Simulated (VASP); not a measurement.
# AlN: energy above the lowest point, PBE against volume, fitted and tested on a withheld row

System: AlN, 1 Al and 1 N in the cell, space group F-43m. From the study “AlN: exact exchange and RPA correlation”.

Method: exact exchange and RPA correlation on PBE orbitals, beside r2SCAN, beside HSE06; plane waves and PAW (VASP 6.6.1). Exact exchange and correlation are taken on one coarse mesh and aren't self-consistent; the correlation energy is extrapolated in the response cutoff by the program, which at the first volume adds -630 meV an atom to the value at the highest cutoff and varies with the volume; a small fit error says nothing about that part. NBANDS follows the largest plane-wave count of any k point, which rises in steps with the volume.

The table, with one value held back:

```csv
volume (Å³/atom),"energy above the lowest point, PBE (meV/atom)"
9.7922,47.63
10.105,18.05
10.417,?
10.73,0.00
11.042,8.37
```

What energy above the lowest point, PBE should the row at volume = 10.417 Å³/atom hold? Fit a suitable law to the other rows.

**Law.** Energy against volume follows the Birch–Murnaghan form, which is a polynomial in the Eulerian strain: second order (which fixes B′ at 4), a parabola in t = (V/10.417)^(−2/3) − 1. In symbols, E = c0 + c1 t + c2 t², with energy above the lowest point, PBE in meV/atom.

**Fit.** Least squares on 4 rows gives c0 = 2.775, c1 = 430.68 and c2 = 15111.4.

| volume (Å³/atom) | t | computed | fit | computed − fit |
| --- | --- | --- | --- | --- |
| 9.7922 | 0.042097 | 47.63 | 47.686 | -0.056 |
| 10.105 | 0.020479 | 18.05 | 17.933 | 0.117 |
| 10.73 | -0.019543 | 0.00 | 0.130 | -0.130 |
| 11.042 | -0.0381 | 8.37 | 8.302 | 0.068 |

The slope vanishes at t = -0.01425, so the minimum lies at V = 10.417 × (1 + t)^(−3/2) = 10.64 Å³/atom. There B = V d²E/dV² = (4/9)(1 + t)² (d²E/dt²) / V = 196 GPa.

**Prediction.** At volume = 10.417 Å³/atom, t = 0, so the law predicts 2.775 meV/atom. The computed value is 2.97 meV/atom, 0.195 above the prediction. The row lies between fitted rows, so this is an interpolation.

Measured cost of this study's runs, whether or not they are used above (VASP, PBE, AlN, 2 atoms, k-mesh 4×4×4, cutoff 470 eV), all on 8 MPI ranks of Intel Xeon 6975P-C (Granite Rapids), shared host:

| run | bands | screening cutoff | runs | wall time |
| --- | --- | --- | --- | --- |
| SCF | – | – | 7 | 1.8 to 2 s each |
| empty bands | – | – | 5 | 2.4 to 2.6 s each |
| ALGO = ACFDT | 464 | 200 eV | 1 | 17 s |
| ALGO = ACFDT | 480 | 200 eV | 1 | 17 s |
| ALGO = ACFDT | 528 | 200 eV | 3 | 18 to 19 s each |

Each time is that of one step. Some steps read the files of earlier runs, which need not all be listed here.

[Lines on the potential files, build, host, timing and source positions are cut from VASP's logs without a mark.]

[Logs are printed without paths, hosts, clocks, repeated set-up lines and the standing remarks that a program may print on its own settings, such as how far it seeks lower states.]

[Hosts, paths, dates, database ids (printed as entryN), source tags and the programs' standing remarks are cut or masked in the printed files.]

[Pressures printed for these runs are not shown converged in the cutoff: they can be off by several GPa and have the wrong sign.]
